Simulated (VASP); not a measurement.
# How PAW data sets and SCF solver change a VASP run on TiO2 (Anatase), part 3 of 3

How sensitive are energy, pressure and forces of TiO2 (Anatase) to the PAW data sets and SCF solver? The series runs use LDA. The start is a cell from a database of measured crystal structures.

VASP 6.6.1, plane waves and PAW; the level of theory is named at each step.

So far. Step 12 (SCF solver: ALGO = VeryFast): Against the first of the series the energy stays within 0.01 meV an atom; the pressure moves by -0.06 GPa, after 33 cycles in 48 s. Step 13 (SCF solver: ALGO = All): Against the first of the series the energy stays within 0.01 meV an atom; the pressure moves by -0.05 GPa, after 34 cycles in 32 s.

### Step 14. SCF solver: ALGO = Damped

Level of this step: LDA; plane waves and PAW (Ti_sv, O) (VASP).

INCAR reads:

```
SYSTEM = TiO2
PREC = Accurate
ENCUT = 520
EDIFF = 1E-06
NELM = 100
ISMEAR = -1
SIGMA = 0.05
LREAL = .FALSE.
ALGO = Damped
GGA = CA
NBANDS = 30
LASPH = .TRUE.
LORBIT = 11
LWAVE = .FALSE.
LCHARG = .FALSE.
KPAR = 4
ISIF = 2
```

POSCAR reads:

```
TiO2
1.0
   -3.7842000000      0.0000000000      0.0000000000
    0.0000000000      3.7842000000      0.0000000000
    1.8921000000     -1.8921000000     -4.7573000000
Ti O
2 4
Direct
    0.0000000000      0.0000000000      0.0000000000
    0.7500000000      0.2500000000      0.5000000000
    0.7919000000      0.7919000000      0.5838000000
    0.5419000000      0.0419000000      0.0838000000
    0.9581000000      0.4581000000      0.9162000000
    0.2081000000      0.2081000000      0.4162000000
```

KPOINTS reads:

```
Automatic mesh
0
Gamma
8 8 8
0 0 0
```

Potentials, in the order of the species: Ti_sv and O (PBE family, release 64).

Started as:

```
$ mpirun -np 4 vasp_std
```

Log:

```text
[... set-up lines as in an earlier step ...]
 entering main loop
       N       E                     dE             d eps       ncg     rms           ort
DAV:   1     0.836773900615E+03    0.83677E+03   -0.23961E+04  1770   0.192E+03
DAV:   2     0.184407815039E+03   -0.65237E+03   -0.62958E+03  1770   0.589E+02
DAV:   3    -0.110602734515E+02   -0.19547E+03   -0.18615E+03  1770   0.295E+02
DAV:   4    -0.649456705931E+02   -0.53885E+02   -0.53058E+02  1770   0.156E+02
[...]
DMP:  82    -0.589697810446E+02   -0.12202E-05   -0.11261E-05  1770   0.168E-05   0.296E-05
DMP:  83    -0.589697821399E+02   -0.10953E-05   -0.10102E-05  1770   0.151E-05   0.266E-05
DMP:  84    -0.589697831224E+02   -0.98249E-06   -0.90456E-06  1770   0.135E-05   0.239E-05
 final diagonalization occupied
   1 F= -.58969783E+02 E0= -.58969783E+02  d E =-.132786E-09
```

Elapsed: 62 s, on 4 MPI ranks of Intel Xeon 6975P-C (Granite Rapids), shared host; peak memory 1.2 GiB; 3.7 min of CPU time.

OUTCAR, selected parts (step 14):

```text
  Total       -2.4865966     -2.4865966     -2.0875347      0.0000000      0.0000000     -0.0000000
  in kB      -58.4799794    -58.4799794    -49.0948103      0.0000000      0.0000000     -0.0000000
  external PRESSURE =     -55.3515897 kB  Pullay stress =       0.0000000 kB

 POSITION                                       TOTAL-FORCE (eV/Angst)
 -----------------------------------------------------------------------------------
      0.00000      0.00000      0.00000         0.000000      0.000000      0.000000
     -1.89210      0.00000     -2.37865        -0.000000     -0.000000      0.000000
     -1.89210      1.89210     -2.77731        -0.000000      0.000000     -0.086764
     -1.89210      0.00000     -0.39866        -0.000000      0.000000     -0.086764
     -1.89210      0.00000     -4.35864        -0.000000      0.000000      0.086764
      0.00000      0.00000     -1.97999        -0.000000      0.000000      0.086764
 -----------------------------------------------------------------------------------
    total drift:                               -0.000000      0.000000     -0.000000

  FREE ENERGIE OF THE ION-ELECTRON SYSTEM (eV)
  ---------------------------------------------------
  free  energy   TOTEN  =       -58.9697831224 eV

  energy  without entropy=      -58.9697831222  energy(sigma->0) =      -58.96978312

[... 2 parts as in an earlier step ...]

[... 1 further part left out ...]
[key lines of the parts left out:]
E-fermi :   4.1038
```

Against the first of the series the energy stays within 0.01 meV an atom; the pressure moves by -0.06 GPa, after 84 cycles in 62 s.

### Step 15. SCF solver: AMIX = 0.1, BMIX = 0.01

Edit INCAR of step 14 so:

```diff
@@ -8,3 +8,3 @@
 LREAL = .FALSE.
-ALGO = Damped
+ALGO = Normal
 GGA = CA
@@ -17 +17,3 @@
 ISIF = 2
+AMIX = 0.1
+BMIX = 0.01
```

POSCAR is that of step 14.

KPOINTS is that of step 14.

Started as:

```
$ mpirun -np 4 vasp_std
```

Log:

```text
[... set-up lines as in an earlier step ...]
 entering main loop
       N       E                     dE             d eps       ncg     rms          rms(c)
[... 5 cycles as in an earlier step ...]
DAV:   6    -0.664795243013E+02    0.88869E+01   -0.69433E+00  4908   0.277E+01    0.255E+01
DAV:   7    -0.599585167929E+02    0.65210E+01   -0.58154E+01  4770   0.674E+01    0.120E+01
DAV:   8    -0.610233292829E+02   -0.10648E+01   -0.30702E+01  4472   0.491E+01    0.158E+01
DAV:   9    -0.610751854724E+02   -0.51856E-01   -0.13516E+00  4220   0.784E+00    0.126E+01
[...]
DAV:  21    -0.589698001661E+02    0.16271E-04   -0.23533E-05  5072   0.464E-02    0.280E-02
DAV:  22    -0.589697926818E+02    0.74843E-05   -0.18367E-05  4992   0.366E-02    0.944E-03
DAV:  23    -0.589697924002E+02    0.28165E-06   -0.33053E-06  3456   0.158E-02
   1 F= -.58969792E+02 E0= -.58969792E+02  d E =-.140359E-09
```

The job ended after 33 s (4 MPI ranks; peak memory 0.84 GiB).

OUTCAR, selected parts (step 15):

```text
  Total       -2.4532977     -2.4532977     -2.0496553      0.0000000      0.0000000     -0.0000000
  in kB      -57.6968528    -57.6968528    -48.2039599      0.0000000      0.0000000     -0.0000000
  external PRESSURE =     -54.5325552 kB  Pullay stress =       0.0000000 kB

 POSITION                                       TOTAL-FORCE (eV/Angst)
 -----------------------------------------------------------------------------------
      0.00000      0.00000      0.00000         0.000000      0.000000     -0.000000
     -1.89210      0.00000     -2.37865        -0.000000     -0.000000     -0.000000
     -1.89210      1.89210     -2.77731         0.000000      0.000000     -0.087052
     -1.89210      0.00000     -0.39866        -0.000000     -0.000000     -0.087052
     -1.89210      0.00000     -4.35864        -0.000000      0.000000      0.087052
      0.00000      0.00000     -1.97999        -0.000000      0.000000      0.087052
 -----------------------------------------------------------------------------------
    total drift:                               -0.000000      0.000000     -0.000000

  FREE ENERGIE OF THE ION-ELECTRON SYSTEM (eV)
  ---------------------------------------------------
  free  energy   TOTEN  =       -58.9697924002 eV

  energy  without entropy=      -58.9697924000  energy(sigma->0) =      -58.96979240

[... 2 parts as in an earlier step ...]

[... 1 further part left out ...]
[key lines of the parts left out:]
E-fermi :   4.0308
```

Against the first of the series the energy stays within 0.01 meV an atom; the pressure moves by +0.02 GPa, after 23 cycles in 33 s.

### Step 16. SCF solver: AMIX = 0.8

Edit INCAR of step 15 so:

```diff
@@ -17,3 +17,2 @@
 ISIF = 2
-AMIX = 0.1
-BMIX = 0.01
+AMIX = 0.8
```

POSCAR is that of step 15.

KPOINTS is that of step 15.

Started as:

```
$ mpirun -np 4 vasp_std
```

Log:

```text
[... set-up lines as in an earlier step ...]
 entering main loop
       N       E                     dE             d eps       ncg     rms          rms(c)
[... 5 cycles as in an earlier step ...]
DAV:   6    -0.133589021037E+03   -0.58223E+02   -0.51312E+02  5056   0.192E+02    0.866E+01
DAV:   7    -0.627896357927E+02    0.70799E+02   -0.58830E+02  4982   0.178E+02    0.150E+01
DAV:   8    -0.618643278355E+02    0.92531E+00   -0.31585E+01  4228   0.410E+01    0.119E+01
DAV:   9    -0.591569603038E+02    0.27074E+01   -0.75036E+00  5130   0.254E+01    0.328E+00
[...]
DAV:  17    -0.589697960200E+02   -0.64961E-05   -0.11680E-05  3930   0.308E-02    0.146E-02
DAV:  18    -0.589697927172E+02    0.33028E-05   -0.66416E-06  3926   0.297E-02    0.617E-03
DAV:  19    -0.589697920922E+02    0.62501E-06   -0.97678E-07  1980   0.104E-02
   1 F= -.58969792E+02 E0= -.58969792E+02  d E =-.143150E-09
```

The job ended after 24 s (4 MPI ranks; peak memory 0.83 GiB).

OUTCAR, selected parts (step 16):

```text
  Total       -2.4662381     -2.4662381     -2.0690403      0.0000000      0.0000000      0.0000000
  in kB      -58.0011870    -58.0011870    -48.6598562      0.0000000      0.0000000      0.0000000
  external PRESSURE =     -54.8874101 kB  Pullay stress =       0.0000000 kB

 POSITION                                       TOTAL-FORCE (eV/Angst)
 -----------------------------------------------------------------------------------
      0.00000      0.00000      0.00000         0.000000     -0.000000     -0.000000
     -1.89210      0.00000     -2.37865        -0.000000      0.000000     -0.000000
     -1.89210      1.89210     -2.77731        -0.000000     -0.000000     -0.087415
     -1.89210      0.00000     -0.39866         0.000000     -0.000000     -0.087415
     -1.89210      0.00000     -4.35864        -0.000000      0.000000      0.087415
      0.00000      0.00000     -1.97999        -0.000000     -0.000000      0.087415
 -----------------------------------------------------------------------------------
    total drift:                               -0.000000      0.000000     -0.000000

  FREE ENERGIE OF THE ION-ELECTRON SYSTEM (eV)
  ---------------------------------------------------
  free  energy   TOTEN  =       -58.9697920922 eV

  energy  without entropy=      -58.9697920921  energy(sigma->0) =      -58.96979209

[... 2 parts as in an earlier step ...]

[... 1 further part left out ...]
[key lines of the parts left out:]
E-fermi :   4.0303
```

Against the first of the series the energy stays within 0.01 meV an atom; the pressure moves by -0.02 GPa, after 19 cycles in 24 s.

### Step 17. SCF solver: IMIX = 1, AMIX = 0.2

Edit INCAR of step 16 so:

```diff
@@ -17,2 +17,3 @@
 ISIF = 2
-AMIX = 0.8
+IMIX = 1
+AMIX = 0.2
```

POSCAR is that of step 16.

KPOINTS is that of step 16.

Started as:

```
$ mpirun -np 4 vasp_std
```

Log:

```text
[... set-up lines as in an earlier step ...]
 entering main loop
       N       E                     dE             d eps       ncg     rms          rms(c)
[... 5 cycles as in an earlier step ...]
DAV:   6    -0.618122913546E+02    0.13554E+02   -0.22415E+01  4672   0.486E+01    0.193E+01
DAV:   7    -0.593522857240E+02    0.24600E+01   -0.93875E+00  5384   0.232E+01    0.116E+01
DAV:   8    -0.591007567043E+02    0.25153E+00   -0.82325E-01  5078   0.691E+00    0.871E+00
DAV:   9    -0.590334178121E+02    0.67339E-01   -0.87381E-02  5110   0.221E+00    0.682E+00
[...]
DAV:  34    -0.589697876936E+02   -0.18292E-05   -0.70559E-07  1810   0.642E-03    0.259E-02
DAV:  35    -0.589697889519E+02   -0.12583E-05   -0.66829E-07  1770   0.628E-03    0.209E-02
DAV:  36    -0.589697898251E+02   -0.87314E-06   -0.57653E-07  1770   0.593E-03
   1 F= -.58969790E+02 E0= -.58969790E+02  d E =-.141936E-09
```

The job ended after 49 s (4 MPI ranks; peak memory 0.81 GiB; 2.9 min of CPU time).

From OUTCAR (step 17):

```text
  Total       -2.5099187     -2.5099187     -2.1125983      0.0000000      0.0000000     -0.0000000
  in kB      -59.0284716    -59.0284716    -49.6842577      0.0000000      0.0000000     -0.0000000
  external PRESSURE =     -55.9137336 kB  Pullay stress =       0.0000000 kB

 POSITION                                       TOTAL-FORCE (eV/Angst)
 -----------------------------------------------------------------------------------
      0.00000      0.00000      0.00000        -0.000000      0.000000      0.000000
     -1.89210      0.00000     -2.37865        -0.000000      0.000000      0.000000
     -1.89210      1.89210     -2.77731        -0.000000     -0.000000     -0.087245
     -1.89210      0.00000     -0.39866         0.000000      0.000000     -0.087245
     -1.89210      0.00000     -4.35864         0.000000     -0.000000      0.087245
      0.00000      0.00000     -1.97999         0.000000     -0.000000      0.087245
 -----------------------------------------------------------------------------------
    total drift:                               -0.000000      0.000000     -0.000000

  FREE ENERGIE OF THE ION-ELECTRON SYSTEM (eV)
  ---------------------------------------------------
  free  energy   TOTEN  =       -58.9697898251 eV

  energy  without entropy=      -58.9697898249  energy(sigma->0) =      -58.96978983

[... 2 parts as in an earlier step ...]

[... 1 further part left out ...]
[key lines of the parts left out:]
E-fermi :   4.0306
```

Against the first of the series the energy stays within 0.01 meV an atom; the pressure moves by -0.12 GPa, after 36 cycles in 49 s.

### Step 18. The SCF solver series as a table

This step: convergence of LDA results with the solver; plane waves and PAW (VASP 6.6.1).

No new run; the numbers come from the runs before.

Differences are taken from the run with ALGO = Normal. Results of the series, by row:

```csv
setting,status,energy less the reference (meV/atom),pressure (GPa),largest force difference (meV/Å),gap (eV),SCF cycles,wall time (s)
ALGO = Normal,converged,0,-5.471,0,2.028,15,25
ALGO = Fast,converged,1.88e-4,-5.539,0.404,2.028,24,42
ALGO = VeryFast,converged,2.75e-4,-5.531,0.474,2.028,33,48
ALGO = All,converged,2.28e-4,-5.519,0.453,2.028,34,32
ALGO = Damped,converged,0.001468,-5.535,0.438,2.028,84,62
"AMIX = 0.1, BMIX = 0.01",converged,-7.83e-5,-5.453,0.15,2.029,23,33
AMIX = 0.8,converged,-2.67e-5,-5.489,0.213,2.027,19,24
"IMIX = 1, AMIX = 0.2",converged,3.50e-4,-5.591,0.043,2.028,36,49
```

### Step 19. Summary of results

| Item | Value |
| --- | --- |
| spread of the pressure over the PAW data sets | 4.91 GPa |
| fewest SCF cycles | ALGO = Normal (15) |
| most SCF cycles among converged runs | ALGO = Damped (84) |
| spread of the pressure over the SCF solver | 0.138 GPa |
| spread of the energy over the SCF solver | 0.00155 meV/atom |

What this shows: The choice of data set moves the pressure between -6.92 GPa (gw 64: Ti_sv_GW O_GW) and -2.00 GPa (minimal 64: Ti O); the cutoffs differ too (1000, 400, 520 and 540 eV). The gap moves by up to 0.14 eV. All SCF solvers that converged agree within 0.05 meV an atom. No setting beats the 25 s of ALGO = Normal by a fifth or more; the slowest converged run is ALGO = Damped, at 62 s. On a shared host such times are rough. Yet the pressure of IMIX = 1, AMIX = 0.2 is -0.12 GPa off: EDIFF tests the energy, which is second order in the error of the density, while the stress is first order. Data sets differ in their zero of energy, so energies are not compared.

[Lines on the potential files, build, host, timing and source positions are cut from VASP's logs without a mark.]

[Logs are printed without paths, hosts, clocks, repeated set-up lines and the standing remarks that a program may print on its own settings, such as how far it seeks lower states.]

[Hosts, paths, dates, database ids (printed as entryN), source tags and the programs' standing remarks are cut or masked in the printed files.]

[A measured line is paired with the nearest computed mode of its activity, which favours agreement.]

[In band tables of VASP the shares of atoms and orbitals are scaled to a sum of 1 inside the atoms' spheres.]
